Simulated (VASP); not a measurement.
# SrIr2 (Fd-3m) in VASP: single point with r2SCAN

Aim: the single point of SrIr2 with r2SCAN.

Program: VASP 6.6.1. These are calculated values, not measurements. Logs are shortened: lines on timing, memory, paths and dates and some standing lists are left out, and cuts for length are marked.

## 1. The cell of the first run

The structure is cubic, space group Fd-3m (No. 227). The conventional cell has a = 7.886 Å, b = 7.886 Å, c = 7.886 Å, α = 90.00°, β = 90.00°, γ = 90.00°. Sr (site symmetry -43m) has 12 Ir at 3.27 Å and 4 Sr at 3.41 Å within 4.3 Å. Ir (site symmetry -3m) has 6 Ir at 2.79 Å and 6 Sr at 3.27 Å within 3.7 Å.

## 2. Single point, r2SCAN

Contents of POSCAR:

```
SrIr2
1.0
    0.0000000000      3.9431831300      3.9431831300
    3.9431831300      0.0000000000      3.9431831300
    3.9431831300      3.9431831300      0.0000000000
Sr Ir
2 4
Direct
    0.0000000000      0.0000000000      0.0000000000
    0.2500000000      0.2500000000      0.2500000000
    0.6250000000      0.6250000000      0.6250000000
    0.1250000000      0.6250000000      0.6250000000
    0.6250000000      0.6250000000      0.1250000000
    0.6250000000      0.1250000000      0.6250000000
```

Contents of INCAR.step1:

```
ALGO     = Normal         # electronic algorithm
EDIFF    = 1E-4           # SCF threshold, eV
ENCUT    = 520            # plane-wave cutoff, eV
GGA      = PE             # functional
ISMEAR   = -1             # smearing method
LASPH    = T              # aspherical terms in the spheres
LCHARG   = F              # write CHGCAR
LREAL    = F              # projectors in reciprocal space
LWAVE    = T              # write WAVECAR
NBANDS   = 37             # bands
NELM     = 60             # most SCF steps
PREC     = Accurate       # precision mode
SIGMA    = 0.1            # smearing width, eV
```

Contents of INCAR.step2:

```
ALGO     = Normal         # electronic algorithm
EDIFF    = 1E-6           # SCF threshold, eV
ENCUT    = 520            # plane-wave cutoff, eV
ISIF     = 2              # what is computed and relaxed
ISMEAR   = -1             # smearing method
ISTART   = 1            
LASPH    = T              # aspherical terms in the spheres
LCHARG   = T              # write CHGCAR
LELF     = T              # ELF
LMIXTAU  = T            
LREAL    = F              # projectors in reciprocal space
LVHAR    = T            
LWAVE    = F              # write WAVECAR
METAGGA  = R2SCAN         # meta-GGA
NBANDS   = 37             # bands
NELM     = 60             # most SCF steps
PREC     = Accurate       # precision mode
SIGMA    = 0.1            # smearing width, eV
```

Contents of KPOINTS:

```
k-points
0
Gamma
  8 8 8
```

Potentials or basis: VASP PAW PBE potentials, release 64 (Sr_sv, Ir).

Command:

```sh
$ cat potpaw_PBE.64/Sr_sv/POTCAR potpaw_PBE.64/Ir/POTCAR > POTCAR
$ cp INCAR.step1 INCAR
$ mpirun -np 1 vasp_std > vasp.out
$ cp INCAR.step2 INCAR
$ mpirun -np 1 vasp_std > vasp.out
```

OUTCAR:

```text
EDIFF = 1E-6
   ENCUT = 520
   ISIF = 2
   ISMEAR = -1
   ISTART = 1
   LASPH = T
   LREAL = F
   METAGGA = R2SCAN
   NELM = 60
   PREC = Accurate

 ion  position               nearest neighbor table
   1  0.000  0.000  0.000-   3 3.27   3 3.27   6 3.27   5 3.27   4 3.27   5 3.27   3 3.27   4 3.27
                             6 3.27   4 3.27   5 3.27   6 3.27   2 3.41   2 3.41   2 3.41   2 3.41
   2  0.250  0.250  0.250-   3 3.27   3 3.27   6 3.27   3 3.27   4 3.27   6 3.27   4 3.27   4 3.27
                             5 3.27   5 3.27   5 3.27   6 3.27   1 3.41   1 3.41   1 3.41   1 3.41
   3  0.625  0.625  0.625-   4 2.79   5 2.79   6 2.79   5 2.79   6 2.79   4 2.79   1 3.27   2 3.27
                             1 3.27   2 3.27   1 3.27   2 3.27
   4  0.125  0.625  0.625-   3 2.79   5 2.79   6 2.79   3 2.79   5 2.79   6 2.79   2 3.27   1 3.27
                             1 3.27   2 3.27   2 3.27   1 3.27
   5  0.625  0.625  0.125-   3 2.79   3 2.79   4 2.79   6 2.79   6 2.79   4 2.79   1 3.27   2 3.27
                             1 3.27   2 3.27   1 3.27   2 3.27
   6  0.625  0.125  0.625-   3 2.79   5 2.79   3 2.79   4 2.79   5 2.79   4 2.79   2 3.27   1 3.27
                             2 3.27   2 3.27   1 3.27   1 3.27

  LATTYP: Found a face centered cubic cell.
 ALAT       =     7.8863662600

  Lattice vectors:

 A1 = (   0.0000000000,   3.9431831300,   3.9431831300)
 A2 = (   3.9431831300,   0.0000000000,   3.9431831300)
 A3 = (   3.9431831300,   3.9431831300,   0.0000000000)

Analysis of symmetry for initial positions (statically):
=====================================================================
 Subroutine PRICEL returns:
 Original cell was already a primitive cell.

 Routine SETGRP: Setting up the symmetry group for a
 face centered cubic supercell.

 Subroutine GETGRP returns: Found 48 space group operations
 (whereof 24 operations were pure point group operations)
 out of a pool of 48 trial point group operations.

The static configuration has the point symmetry T_d .
 The point group associated with its full space group is O_h .

Analysis of symmetry for dynamics (positions and initial velocities):
=====================================================================
 Subroutine PRICEL returns:
 Original cell was already a primitive cell.

 Routine SETGRP: Setting up the symmetry group for a
 face centered cubic supercell.

 Subroutine GETGRP returns: Found 48 space group operations
 (whereof 24 operations were pure point group operations)
 out of a pool of 48 trial point group operations.

The dynamic configuration has the point symmetry T_d .
 The point group associated with its full space group is O_h .

 Subroutine INISYM returns: Found 48 space group operations
 (whereof 24 operations are pure point group operations),
 and found     1 'primitive' translations

----------------------------------------------------------------------------------------

                                     Primitive cell

  volume of cell :     122.6227

  direct lattice vectors                    reciprocal lattice vectors
     0.000000000  3.943183130  3.943183130    -0.126801111  0.126801111  0.126801111
     3.943183130  0.000000000  3.943183130     0.126801111 -0.126801111  0.126801111
     3.943183130  3.943183130  0.000000000     0.126801111  0.126801111 -0.126801111

  length of vectors
     5.576503061  5.576503061  5.576503061     0.219625966  0.219625966  0.219625966

  position of ions in fractional coordinates (direct lattice)
     0.000000000  0.000000000  0.000000000
     0.250000000  0.250000000  0.250000000
     0.625000000  0.625000000  0.625000000
     0.125000000  0.625000000  0.625000000
     0.625000000  0.625000000  0.125000000
     0.625000000  0.125000000  0.625000000

  ion indices of the primitive-cell ions
   primitive index   ion index
                 1           1
                 2           2
                 3           3
                 4           4
                 5           5
                 6           6

----------------------------------------------------------------------------------------

 KPOINTS: k-points

Automatic generation of k-mesh.
 Grid dimensions read from file:
 generate k-points for:    8    8    8

 Generating k-lattice:

  Cartesian coordinates                     Fractional coordinates (reciprocal lattice)
    -0.015850139  0.015850139  0.015850139     0.125000000  0.000000000  0.000000000
     0.015850139 -0.015850139  0.015850139     0.000000000  0.125000000  0.000000000
     0.015850139  0.015850139 -0.015850139     0.000000000  0.000000000  0.125000000

  Length of vectors
     0.027453246  0.027453246  0.027453246

  Shift w.r.t. Gamma in fractional coordinates (k-lattice)
     0.000000000  0.000000000  0.000000000

 Subroutine IBZKPT returns following result:
 ===========================================

 Found     29 irreducible k-points:

 Following reciprocal coordinates:
            Coordinates               Weight
  0.000000  0.000000  0.000000      1.000000
  0.125000  0.000000  0.000000      8.000000
  0.250000  0.000000  0.000000      8.000000
  0.375000  0.000000  0.000000      8.000000
  0.500000  0.000000  0.000000      4.000000
  0.125000  0.125000  0.000000      6.000000
[... 16 lines left out ...]
  0.500000  0.250000  0.125000     48.000000
 -0.375000  0.250000  0.125000     24.000000
 [... further k-points ...]
   k-points           NKPTS =     29   k-points in BZ     NKDIM =     29   number of bands    NBANDS=     37
   number of dos      NEDOS =    301   number of ions     NIONS =      6
   total plane-waves  NPLWV =  74088
   dimension x,y,z NGX =    42 NGY =   42 NGZ =   42
   dimension x,y,z NGXF=    84 NGYF=   84 NGZF=   84
   ions per type =               2   4
   NGX,Y,Z   is equivalent  to a cutoff of  12.52, 12.52, 12.52 a.u.
   NGXF,Y,Z  is equivalent  to a cutoff of  25.04, 25.04, 25.04 a.u.
 SYSTEM =  unknown system
   PREC   = accura    normal or accurate (medium, high low for compatibility)
   ISTART =      1    job   : 0-new  1-cont  2-samecut
   ICHARG =      0    charge: 1-file 2-atom 10-const
   ISPIN  =      1    spin polarized calculation?
   LNONCOLLINEAR =      F non collinear calculations
   LSORBIT =      F    spin-orbit coupling
   LASPH  =      T    aspherical Exc in radial PAW
   ENCUT  =  520.0 eV  38.22 Ry    6.18 a.u.  10.37 10.37 10.37*2*pi/ulx,y,z
   NELM   =     60;   NELMIN=  2; NELMDL=  0     # of ELM steps
   EDIFF  = 0.1E-05   stopping-criterion for ELM
   LREAL  =      F    real-space projection
   EDIFFG = 0.1E-04   stopping-criterion for IOM
   NSW    =      0    number of steps for IOM
   IBRION =     -1    ionic relax: 0-MD 1-quasi-New 2-CG
   NFREE  =      0    steps in history (QN), initial steepest desc. (CG)
   ISIF   =      2    stress and relaxation
   ISYM   =      2    0-nonsym 1-usesym 2-fastsym
   POTIM  = 0.5000    time-step for ionic-motion
   TEBEG  =    0.0;   TEEND  =   0.0 temperature during run
   PSTRESS=    0.0 pullay stress
   NELECT =      56.0000    total number of electrons
   NUPDOWN=      -1.0000    fix difference up-down
   EMIN   =  10.00;   EMAX   =-10.00  energy-range for DOS
   EFERMI =   0.00;   METHOD = LEGACY
   ISMEAR =    -1;   SIGMA  =   0.10  broadening in eV -4-tet -1-fermi 0-gaus
   EFERMI_NEDOS =   21; number of points for ismear=-14 and -15
   IALGO  =     38    algorithm
   IMIX   =      4    mixing-type and parameters
     AMIX     =   0.40;   BMIX     =  1.00
     AMIX_MAG =   1.60;   BMIX_MAG =  1.00
  volume/ion in A,a.u.               =      20.44       137.92
  Fermi-wavevector in a.u.,A,eV,Ry     =   1.260706  2.382389 21.624830  1.589380
  Thomas-Fermi vector in A             =   2.394202
   LORBIT       =      0    0 simple, 1 ext, 2 COOP (PROOUT), +10 PAW based schemes
   METAGGA = R2SCAN    functional components
   LHFCALC =     F    Hartree Fock is set to
   AEXX    =    0.0000 exact exchange contribution
   IVDW    =     0    specifies the selected vdW correction
   LEPSILON=     F    determine dielectric tensor
   LRPA    =     F    only Hartree local field effects (RPA)
 non-spin polarized calculation
  energy-cutoff  :      520.00
  volume of cell :      122.62
 maximum number of plane-waves:      3327
 NGX is ok and might be reduce to    42
   NGX = 21   NGY = 21   NGZ = 21

 number of electron      56.0000005 magnetization

 Free energy of the ion-electron system (eV)
  ---------------------------------------------------
  ext. energy  EPLUGINS =         0.00000000
  ---------------------------------------------------
  free energy    TOTEN  =      -241.56854813 eV

  energy without entropy =     -241.36873994  energy(sigma->0) =     -241.46864403

 E-fermi :   5.2451     XC(G=0): -12.3118

 val. band max:        5.2450296083   @ k =   0.5000   0.0000   0.0000
 cond. band min:       5.2652388462   @ k =  -0.3750   0.2500   0.1250
 fundamental gap:      0.0202092378
 Fermi energy:         5.2450694685

 k-point     1 :       0.0000    0.0000    0.0000
  band No.  band energies     occupation
      1     -30.4310      2.00000
      2     -30.2737      2.00000
      3     -12.1034      2.00000
      4     -12.1034      2.00000
      5     -12.1034      2.00000
      6     -11.6820      2.00000
[... 29 lines left out ...]
     36       9.9579      0.00000
     37       9.9579      0.00000

 k-point     2 :       0.1250    0.0000    0.0000
  band No.  band energies     occupation
      1     -30.4264      2.00000
      2     -30.2782      2.00000
      3     -12.1091      2.00000
      4     -12.1091      2.00000
      5     -12.1007      2.00000
      6     -11.6919      2.00000
[... 29 lines left out ...]
     36       9.8537      0.00000
     37       9.8537      0.00000

 k-point     3 :       0.2500    0.0000    0.0000
  band No.  band energies     occupation
      1     -30.4139      2.00000
      2     -30.2904      2.00000
      3     -12.1220      2.00000
      4     -12.1220      2.00000
      5     -12.1079      2.00000
      6     -11.6998      2.00000
[... 29 lines left out ...]
     36       9.6057      0.00000
     37       9.6057      0.00000

 k-point     4 :       0.3750    0.0000    0.0000
  band No.  band energies     occupation
      1     -30.3985      2.00000
      2     -30.3056      2.00000
      3     -12.1338      2.00000
      4     -12.1338      2.00000
      5     -12.1336      2.00000
      6     -11.6863      2.00000
[... 29 lines left out ...]
     36       9.3588      0.00000
     37       9.3588      0.00000
[... 683 lines left out ...]
      1     -30.4030      2.00000
      2     -30.3012      2.00000
      3     -12.1745      2.00000
      4     -12.1439      2.00000
      5     -12.0393      2.00000
      6     -11.7620      2.00000
[... 29 lines left out ...]
     36       9.5534      0.00000
     37       9.5800      0.00000

 k-point    23 :       0.5000    0.2500    0.1250
  band No.  band energies     occupation
      1     -30.3877      2.00000
      2     -30.3162      2.00000
      3     -12.2077      2.00000
      4     -12.1573      2.00000
      5     -12.0223      2.00000
      6     -11.7757      2.00000
[... 29 lines left out ...]
     36       9.4466      0.00000
     37       9.6875      0.00000

 k-point    24 :      -0.3750    0.2500    0.1250
  band No.  band energies     occupation
      1     -30.3791      2.00000
      2     -30.3247      2.00000
      3     -12.2216      2.00000
      4     -12.1631      2.00000
      5     -12.0187      2.00000
      6     -11.7767      2.00000
[... 29 lines left out ...]
     36       9.4201      0.00000
     37      10.1903      0.00000

 [... further k-points ...]
[... 5 lines left out ...]
  --------------------------------------------------------------------------------------
  -------------------------------------------------------------------------------------
  Total       -7.0120934     -7.0120934     -7.0120934     -0.0000000     -0.0000000      0.0000000
  in kB      -91.6193992    -91.6193992    -91.6193992     -0.0000000     -0.0000000      0.0000000
  external PRESSURE =     -91.6193992 kB  Pullay stress =       0.0000000 kB

 VOLUME and BASIS-vectors are now :
 -----------------------------------------------------------------------------
  energy-cutoff  :      520.00
  volume of cell :      122.62
      direct lattice vectors                 reciprocal lattice vectors
     0.000000000  3.943183130  3.943183130    -0.126801111  0.126801111  0.126801111
     3.943183130  0.000000000  3.943183130     0.126801111 -0.126801111  0.126801111
     3.943183130  3.943183130  0.000000000     0.126801111  0.126801111 -0.126801111

 POSITION                                       TOTAL-FORCE (eV/Angst)
 -----------------------------------------------------------------------------------
      0.00000      0.00000      0.00000        -0.000000     -0.000000     -0.000000
      1.97159      1.97159      1.97159         0.000000      0.000000      0.000000
      4.92898      4.92898      4.92898         0.000000      0.000000      0.000000
      4.92898      2.95739      2.95739        -0.000000      0.000000      0.000000
      2.95739      2.95739      4.92898        -0.000000      0.000000      0.000000
      2.95739      4.92898      2.95739        -0.000000      0.000000     -0.000000
 -----------------------------------------------------------------------------------
    total drift:                                0.000000      0.000000      0.000000

  FREE ENERGIE OF THE ION-ELECTRON SYSTEM (eV)
  ---------------------------------------------------
  free  energy   TOTEN  =      -241.5685481330 eV

  energy  without entropy=     -241.3687399364  energy(sigma->0) =     -241.46864403
```

Run time: 8.6 min. Hardware: 1 thread of Intel Xeon Platinum 8259CL at 2.50GHz (Skylake/Cascade Lake), shared host; peak memory 0.35 GiB.

Results:

- Free energy: -241.5685 eV
- Pressure: -9.2 GPa
- Band gap on the k mesh: zero (bands 28 and 29 overlap by 1.31 eV)

Levels at points of the mesh, in eV from the Fermi level:
| k point | band 26 | band 27 | band 28 | band 29 | band 30 | band 31 |
| --- | --- | --- | --- | --- | --- | --- |
| (0.00, 0.00, 0.00) | -0.18 | 1.14 | 1.14 | 1.23 | 1.43 | 1.43 |
| (0.50, 0.00, 0.00) | -0.42 | -0.39 | 0.00 | 0.00 | 1.90 | 2.13 |
| (0.50, 0.50, 0.00) | -1.56 | -0.30 | -0.30 | -0.15 | -0.15 | 1.97 |

Caveat: the cell stands under tension; the PAW data sets were made with another functional, which shifts forces and pressure a little; spin-orbit coupling is left out, which moves the levels of the heavy elements.

The gap in the log of VASP goes by the Fermi energy; the results here count the filled bands.